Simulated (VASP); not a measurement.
# LiPF6 (R-3) in VASP: single point with LDA

Aim: the single point of LiPF6 with LDA.

Everything below comes from runs of VASP 6.6.1. Logs are shortened: lines on timing, memory, paths and dates and some standing lists are left out, and cuts for length are marked.

## 1. The cell of the first run

It takes space group R-3 (No. 148, trigonal). The conventional cell has a = 4.803 Å, b = 4.803 Å, c = 12.461 Å, α = 90.00°, β = 90.00°, γ = 120.00°. P (site symmetry -3) has 6 F at 1.62 Å within 2.2 Å. F (site symmetry 1) has 1 P at 1.62 Å and 1 Li at 1.99 Å and 4 F at 2.28 to 2.29 Å within 2.3 Å. Within 2.6 Å of Li (site symmetry -3) lie 6 F at 1.99 Å.

## 2. Single point, LDA

POSCAR

```
LiPF6
1.0
    2.4012630203      1.3863698512      4.1537747338
   -2.4012630203      1.3863698512      4.1537747338
    0.0000000000     -2.7727397023      4.1537747338
P F Li
1 6 1
Direct
    0.0000000000      0.0000000000      0.0000000000
    0.3260842900      0.1169386000      0.7813682000
    0.7813682000      0.3260842900      0.1169386000
    0.1169386000      0.7813682000      0.3260842900
    0.2186318000      0.6739157100      0.8830614000
    0.8830614000      0.2186318000      0.6739157100
    0.6739157100      0.8830614000      0.2186318000
    0.5000000000      0.5000000000      0.5000000000
```

INCAR.step1

```
PREC     = Accurate       # precision mode
ENCUT    = 520            # plane-wave cutoff, eV
EDIFF    = 1E-6           # SCF threshold, eV
ISMEAR   = -1             # smearing method
SIGMA    = 0.02           # smearing width, eV
LREAL    = F              # projectors in reciprocal space
LASPH    = T              # aspherical terms in the spheres
NELM     = 60             # most SCF steps
ALGO     = Normal         # electronic algorithm
ISIF     = 2              # what is computed and relaxed
LWAVE    = F              # write WAVECAR
LCHARG   = T              # write CHGCAR
NBANDS   = 35             # bands
```

KPOINTS.step1

```
regular mesh
0
Gamma
  6 6 6
```

INCAR.step2

```
PREC     = Accurate       # precision mode
ENCUT    = 520            # plane-wave cutoff, eV
EDIFF    = 1E-6           # SCF threshold, eV
ISMEAR   = -5             # smearing method
SIGMA    = 0.02           # smearing width, eV
LREAL    = F              # projectors in reciprocal space
LASPH    = T              # aspherical terms in the spheres
NELM     = 60             # most SCF steps
ALGO     = Normal         # electronic algorithm
ISIF     = 2              # what is computed and relaxed
LWAVE    = F              # write WAVECAR
LCHARG   = F              # write CHGCAR
LORBIT   = 10             # projections on sites
NEDOS    = 2001           # points of the DOS
ICHARG   = 11             # starting density
```

KPOINTS.step2

```
regular mesh
0
Gamma
  9 9 9
```

Potentials or basis: VASP PAW LDA potentials, release 64 (P, F, Li_sv).

Command:

```console
$ cat potpaw_LDA.64/P/POTCAR potpaw_LDA.64/F/POTCAR potpaw_LDA.64/Li_sv/POTCAR > POTCAR
$ cp INCAR.step1 INCAR
$ cp KPOINTS.step1 KPOINTS
$ mpirun -np 1 vasp_std > vasp.out
$ cp INCAR.step2 INCAR
$ cp KPOINTS.step2 KPOINTS
$ mpirun -np 1 vasp_std > vasp.out
```

OUTCAR:

```text
PREC = Accurate
   ENCUT = 520
   EDIFF = 1E-6
   ISMEAR = -5
   LREAL = F
   LASPH = T
   NELM = 60
   ISIF = 2
   LORBIT = 10
   ICHARG = 11

 ion  position               nearest neighbor table
   1  0.000  0.000  0.000-   4 1.62   6 1.62   5 1.62   3 1.62   2 1.62   7 1.62
   2  0.326  0.117  0.781-   1 1.62   8 1.99
   3  0.781  0.326  0.117-   1 1.62   8 1.99
   4  0.117  0.781  0.326-   1 1.62   8 1.99
   5  0.219  0.674  0.883-   1 1.62   8 1.99
   6  0.883  0.219  0.674-   1 1.62   8 1.99
   7  0.674  0.883  0.219-   1 1.62   8 1.99
   8  0.500  0.500  0.500-   3 1.99   5 1.99   4 1.99   6 1.99   2 1.99   7 1.99

  LATTYP: Found a trigonal (rhomboedric) cell.
 ALAT       =     4.9941896236
 COS(alpha) =     0.5376409048

  Lattice vectors:

 A1 = (   2.4012630203,   1.3863698512,   4.1537747338)
 A2 = (  -2.4012630203,   1.3863698512,   4.1537747338)
 A3 = (   0.0000000000,  -2.7727397023,   4.1537747338)

Analysis of symmetry for initial positions (statically):
=====================================================================
 Subroutine PRICEL returns:
 Original cell was already a primitive cell.

 Routine SETGRP: Setting up the symmetry group for a
 trigonal (rhombohedral) supercell.

 Subroutine GETGRP returns: Found  6 space group operations
 (whereof  6 operations were pure point group operations)
 out of a pool of 12 trial point group operations.

The static configuration has the point symmetry S_6 .

Analysis of symmetry for dynamics (positions and initial velocities):
=====================================================================
 Subroutine PRICEL returns:
 Original cell was already a primitive cell.

 Routine SETGRP: Setting up the symmetry group for a
 trigonal (rhombohedral) supercell.

 Subroutine GETGRP returns: Found  6 space group operations
 (whereof  6 operations were pure point group operations)
 out of a pool of 12 trial point group operations.

The dynamic configuration has the point symmetry S_6 .

 Subroutine INISYM returns: Found  6 space group operations
 (whereof  6 operations are pure point group operations),
 and found     1 'primitive' translations

----------------------------------------------------------------------------------------

                                     Primitive cell

  volume of cell :      82.9685

  direct lattice vectors                    reciprocal lattice vectors
     2.401263020  1.386369851  4.153774734     0.208223754  0.120218040  0.080248293
    -2.401263020  1.386369851  4.153774734    -0.208223754  0.120218040  0.080248293
     0.000000000 -2.772739702  4.153774734     0.000000000 -0.240436081  0.080248293

  length of vectors
     4.994189624  4.994189624  4.994189624     0.253474451  0.253474451  0.253474451

  position of ions in fractional coordinates (direct lattice)
     0.000000000  0.000000000  0.000000000
     0.326084290  0.116938600  0.781368200
     0.781368200  0.326084290  0.116938600
     0.116938600  0.781368200  0.326084290
     0.218631800  0.673915710  0.883061400
     0.883061400  0.218631800  0.673915710
     0.673915710  0.883061400  0.218631800
     0.500000000  0.500000000  0.500000000

  ion indices of the primitive-cell ions
   primitive index   ion index
                 1           1
                 2           2
                 3           3
                 4           4
                 5           5
                 6           6
                 7           7
                 8           8

----------------------------------------------------------------------------------------

 KPOINTS: regular mesh

Automatic generation of k-mesh.
 Grid dimensions read from file:
 generate k-points for:    9    9    9

 Generating k-lattice:

  Cartesian coordinates                     Fractional coordinates (reciprocal lattice)
     0.023135973  0.013357560  0.008916477     0.111111111  0.000000000  0.000000000
    -0.023135973  0.013357560  0.008916477     0.000000000  0.111111111  0.000000000
     0.000000000 -0.026715120  0.008916477     0.000000000  0.000000000  0.111111111

  Length of vectors
     0.028163828  0.028163828  0.028163828

  Shift w.r.t. Gamma in fractional coordinates (k-lattice)
     0.000000000  0.000000000  0.000000000

 TETIRR: Found    711 inequivalent tetrahedra from     4374

 Subroutine IBZKPT returns following result:
 ===========================================

 Found    125 irreducible k-points:

 Following reciprocal coordinates:
            Coordinates               Weight
  0.000000  0.000000  0.000000      1.000000
  0.111111 -0.000000  0.000000      6.000000
  0.222222  0.000000  0.000000      6.000000
  0.333333  0.000000  0.000000      6.000000
  0.444444  0.000000  0.000000      6.000000
  0.111111  0.111111  0.000000      6.000000
[... 16 lines left out ...]
  0.444444  0.222222  0.000000      6.000000
 -0.444444 -0.000000 -0.222222      6.000000
 [... further k-points ...]
   k-points           NKPTS =    125   k-points in BZ     NKDIM =    125   number of bands    NBANDS=     30
   number of dos      NEDOS =   2001   number of ions     NIONS =      8
   total plane-waves  NPLWV =  64000
   dimension x,y,z NGX =    40 NGY =   40 NGZ =   40
   dimension x,y,z NGXF=    80 NGYF=   80 NGZF=   80
   ions per type =               1   6   1
   NGX,Y,Z   is equivalent  to a cutoff of  13.32, 13.32, 13.32 a.u.
   NGXF,Y,Z  is equivalent  to a cutoff of  26.63, 26.63, 26.63 a.u.
 SYSTEM =  unknown system
   PREC   = accura    normal or accurate (medium, high low for compatibility)
   ISTART =      0    job   : 0-new  1-cont  2-samecut
   ICHARG =     11    charge: 1-file 2-atom 10-const
   ISPIN  =      1    spin polarized calculation?
   LNONCOLLINEAR =      F non collinear calculations
   LSORBIT =      F    spin-orbit coupling
   LASPH  =      T    aspherical Exc in radial PAW
   ENCUT  =  520.0 eV  38.22 Ry    6.18 a.u.   9.29  9.29  9.29*2*pi/ulx,y,z
   NELM   =     60;   NELMIN=  2; NELMDL=  0     # of ELM steps
   EDIFF  = 0.1E-05   stopping-criterion for ELM
   LREAL  =      F    real-space projection
   EDIFFG = 0.1E-04   stopping-criterion for IOM
   NSW    =      0    number of steps for IOM
   IBRION =     -1    ionic relax: 0-MD 1-quasi-New 2-CG
   NFREE  =      0    steps in history (QN), initial steepest desc. (CG)
   ISIF   =      2    stress and relaxation
   ISYM   =      2    0-nonsym 1-usesym 2-fastsym
   POTIM  = 0.5000    time-step for ionic-motion
   TEBEG  =    0.0;   TEEND  =   0.0 temperature during run
   PSTRESS=    0.0 pullay stress
   NELECT =      50.0000    total number of electrons
   NUPDOWN=      -1.0000    fix difference up-down
   EMIN   =  10.00;   EMAX   =-10.00  energy-range for DOS
   EFERMI =   0.00;   METHOD = LEGACY
   ISMEAR =    -5;   SIGMA  =   0.02  broadening in eV -4-tet -1-fermi 0-gaus
   EFERMI_NEDOS =   21; number of points for ismear=-14 and -15
   IALGO  =     38    algorithm
   IMIX   =      4    mixing-type and parameters
     AMIX     =   0.40;   BMIX     =  1.00
     AMIX_MAG =   1.60;   BMIX_MAG =  1.00
  volume/ion in A,a.u.               =      10.37        69.99
  Fermi-wavevector in a.u.,A,eV,Ry     =   1.382804  2.613120 26.016322  1.912146
  Thomas-Fermi vector in A             =   2.507461
   LORBIT       =     10    0 simple, 1 ext, 2 COOP (PROOUT), +10 PAW based schemes
   GGA     = CA    functional components
   LHFCALC =     F    Hartree Fock is set to
   AEXX    =    0.0000 exact exchange contribution
   IVDW    =     0    specifies the selected vdW correction
   LEPSILON=     F    determine dielectric tensor
   LRPA    =     F    only Hartree local field effects (RPA)
 non-spin polarized calculation
 Fermi weights with tetrahedron method with Bloechl corrections
  energy-cutoff  :      520.00
  volume of cell :       82.97
 maximum number of plane-waves:      2250
 NGX is ok and might be reduce to    40

 number of electron      49.9999996 magnetization

 Free energy of the ion-electron system (eV)
  ---------------------------------------------------
  ext. energy  EPLUGINS =         0.00000000
  ---------------------------------------------------
  free energy    TOTEN  =       -44.52586589 eV

  energy without entropy =      -44.52586589  energy(sigma->0) =      -44.52586589

 E-fermi :  -1.8938     XC(G=0): -10.2763

 val. band max:       -1.8947412917   @ k =   0.1111  -0.0000   0.0000
 cond. band min:       6.1260806648   @ k =   0.0000   0.0000   0.0000
 fundamental gap:      8.0208219565
 Fermi energy:        -1.8938179838

 k-point     1 :       0.0000    0.0000    0.0000
  band No.  band energies     occupation
      1     -41.7143      2.00000
      2     -25.3693      2.00000
      3     -22.9902      2.00000
      4     -22.9668      2.00000
      5     -22.9668      2.00000
      6     -22.0763      2.00000
[... 22 lines left out ...]
     29      11.0406      0.00000
     30      11.0406      0.00000

 k-point     2 :       0.1111   -0.0000    0.0000
  band No.  band energies     occupation
      1     -41.7143      2.00000
      2     -25.3547      2.00000
      3     -22.9968      2.00000
      4     -22.9815      2.00000
      5     -22.9661      2.00000
      6     -22.0836      2.00000
[... 22 lines left out ...]
     29      11.0404      0.00000
     30      11.2494      0.00000

 k-point     3 :       0.2222    0.0000    0.0000
  band No.  band energies     occupation
      1     -41.7143      2.00000
      2     -25.3158      2.00000
      3     -23.0547      2.00000
      4     -22.9816      2.00000
      5     -22.9600      2.00000
      6     -22.1020      2.00000
[... 22 lines left out ...]
     29      11.1863      0.00000
     30      11.6936      0.00000

 k-point     4 :       0.3333    0.0000    0.0000
  band No.  band energies     occupation
      1     -41.7142      2.00000
      2     -25.2695      2.00000
      3     -23.1263      2.00000
      4     -22.9829      2.00000
      5     -22.9480      2.00000
      6     -22.1238      2.00000
[... 616 lines left out ...]
     29      11.4670      0.00000
     30      11.9291      0.00000

 k-point    23 :       0.4444    0.2222    0.0000
  band No.  band energies     occupation
      1     -41.7142      2.00000
      2     -25.2260      2.00000
      3     -23.1234      2.00000
      4     -23.0187      2.00000
      5     -22.9916      2.00000
      6     -22.1307      2.00000
[... 22 lines left out ...]
     29      11.5400      0.00000
     30      11.8704      0.00000

 k-point    24 :      -0.4444   -0.0000   -0.2222
  band No.  band energies     occupation
      1     -41.7142      2.00000
      2     -25.2260      2.00000
      3     -23.1211      2.00000
      4     -23.0149      2.00000
      5     -22.9967      2.00000
      6     -22.1534      2.00000
[... 22 lines left out ...]
     29      11.6066      0.00000
     30      12.0331      0.00000

 [... further k-points ...]

------------------------ aborting loop because EDIFF is reached ----------------------------------------

  FORCE on cell =-STRESS in cart. coord.  units (eV):
  Direction    XX          YY          ZZ          XY          YZ          ZX
  --------------------------------------------------------------------------------------
  -------------------------------------------------------------------------------------
  Total       -1.1487100     -1.1487100     -1.0563570      0.0000000     -0.0000000     -0.0000000
  in kB      -22.1823712    -22.1823712    -20.3989723      0.0000000     -0.0000000     -0.0000000
  external PRESSURE =     -21.5879049 kB  Pullay stress =       0.0000000 kB

 VOLUME and BASIS-vectors are now :
 -----------------------------------------------------------------------------
  energy-cutoff  :      520.00
  volume of cell :       82.97
      direct lattice vectors                 reciprocal lattice vectors
     2.401263020  1.386369851  4.153774734     0.208223754  0.120218040  0.080248293
    -2.401263020  1.386369851  4.153774734    -0.208223754  0.120218040  0.080248293
     0.000000000 -2.772739702  4.153774734     0.000000000 -0.240436081  0.080248293

 POSITION                                       TOTAL-FORCE (eV/Angst)
 -----------------------------------------------------------------------------------
      0.00000      0.00000      0.00000        -0.000000      0.000000      0.000000
      0.50221     -1.55234      5.08584        -0.044233     -0.019732     -0.019184
      1.09326      1.21110      5.08584         0.039205     -0.028441     -0.019184
     -1.59547      0.34124      5.08584         0.005028      0.048173     -0.019184
     -1.09326     -1.21110      7.37548        -0.039205      0.028441      0.019184
      1.59547     -0.34124      7.37548        -0.005028     -0.048173      0.019184
     -0.50221      1.55234      7.37548         0.044233      0.019732      0.019184
      0.00000      0.00000      6.23066         0.000000      0.000000      0.000000
 -----------------------------------------------------------------------------------
    total drift:                               -0.000000     -0.000000      0.000000

  FREE ENERGIE OF THE ION-ELECTRON SYSTEM (eV)
  ---------------------------------------------------
  free  energy   TOTEN  =       -44.5258658864 eV

  energy  without entropy=      -44.5258658864  energy(sigma->0) =      -44.52586589

 total charge

# of ion       s       p       d       tot
------------------------------------------
    1        0.828   1.326   0.000   2.154
    2        1.736   4.408   0.000   6.144
    3        1.736   4.408   0.000   6.144
    4        1.736   4.408   0.000   6.144
    5        1.736   4.408   0.000   6.144
    6        1.736   4.408   0.000   6.144
    7        1.736   4.408   0.000   6.144
    8        2.007   0.049   0.000   2.057
--------------------------------------------------
tot         13.251  27.824   0.000  41.074
```

Run time: 8.2 min. Hardware: 1 thread of AMD EPYC 7R43 (Zen 3), shared host; peak memory 0.32 GiB.

Results:

```yaml
Valence_electrons_inside_the_program's_atomic_spheres: P 2.15; F 6.14; Li 2.06
```

Levels at points of the mesh, in eV from the valence-band top:
```
           k point  band 22  band 23  band 24  band 25  band 26  band 27  band 28  band 29
(0.00, 0.00, 0.00)    -0.66    -0.34     0.00     0.00     8.02    11.81    12.56    12.94
```

Caveat: the cutoff is under 1.25 times the usual one of these potentials, so pressure, stress and relaxed cells hold a basis-set (Pulay) error.
